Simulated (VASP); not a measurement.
Ti2Zn, 3 atoms in the cell. Symmetry: I4/mmm, No. 139, tetragonal system. The conventional cell has a = 3.021 Å, b = 3.021 Å, c = 10.584 Å, α = 90.00°, β = 90.00°, γ = 90.00°. Zn (site symmetry 4/mmm) has 8 Ti at 2.75 Å and 4 Zn at 3.02 Å as nearest neighbours. Around Ti (site symmetry 4mm) lie 4 Zn at 2.75 Å and 8 Ti at 2.81 to 3.02 Å. The cell comes from a database or a generator and needn't be the stable form of this composition.

| Property | Result |
| --- | --- |
| Program | VASP 6.6.1 |
| Task | single point |
| Functional | PBE |
| Potentials or basis | VASP PAW PBE potentials, release 64 (Zn, Ti_sv) |
| Cutoff | 520 eV |
| k mesh | 12 × 12 × 12 |
| Occupations | gaussian, width 0.02 eV |
| Spin | no spin polarisation |
| Further INCAR settings | ALGO = Normal; EDIFF = 1e-07; NBANDS = 25 |

Potentials or basis: VASP PAW PBE potentials, release 64 (Zn, Ti_sv).

The run is started by

```sh
$ cat potpaw_PBE.64/Zn/POTCAR potpaw_PBE.64/Ti_sv/POTCAR > POTCAR
$ mpirun -np 1 vasp_std > vasp.out
```

Hardware: 1 thread of AMD EPYC 9R45 96-Core Processor (Zen 5), on a shared host.

Problem. Estimate the wall time of this run.

Solution. It took 5.3 min on 1 thread of AMD EPYC 9R45 96-Core Processor (Zen 5) (shared host), peak memory 0.35 GiB. Counts: scf iterations 16, k points 163.
